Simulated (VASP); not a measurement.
Ti2AlC, 32 atoms in the cell. The structure is hexagonal, space group P6_3/mmc (No. 194). The conventional cell has a = 3.057 Å, b = 3.057 Å, c = 13.686 Å, α = 90.00°, β = 90.00°, γ = 120.00°. Ti (site symmetry 3m) has 3 C at 2.11 Å as nearest neighbours. Around Al (site symmetry -6m2) lie 6 Ti at 2.88 Å and 6 Al at 3.06 Å. Around C (site symmetry -3m) lie 6 Ti at 2.11 Å. The cell comes from a database or a generator and needn't be the stable form of this composition.

| Item | Value |
| --- | --- |
| Program | VASP 6.6.1 |
| Task | core levels |
| Functional | PBEsol |
| Potentials or basis | VASP PAW PBE potentials, release 64 (Ti_sv, Al, C) |
| Cutoff | 520 eV |
| k mesh | 6 × 6 × 3 |
| Occupations | methfessel-paxton, width 0.1 eV |
| Spin | no spin polarisation |
| Further INCAR settings | ALGO = Normal; EDIFF = 1e-06; AMIX = 0.2 |

Potentials or basis: VASP PAW PBE potentials, release 64 (Ti_sv, Al, C).

The run is started by

```bash
$ cat potpaw_PBE.64/Ti_sv/POTCAR potpaw_PBE.64/Al/POTCAR potpaw_PBE.64/C/POTCAR > POTCAR
$ mpirun -np 8 vasp_std > vasp.out
```

Hardware: 8 MPI ranks on Intel(R) Xeon(R) Platinum 8259CL CPU @ 2.50GHz (Skylake/Cascade Lake), on a shared host.

Problem. Estimate the wall time of this run.

Solution. Run time: 6.7 min on 8 MPI ranks on Intel(R) Xeon(R) Platinum 8259CL CPU @ 2.50GHz (Skylake/Cascade Lake) (shared host), peak memory 0.96 GiB a rank. Counts: scf iterations 19, k points 14.
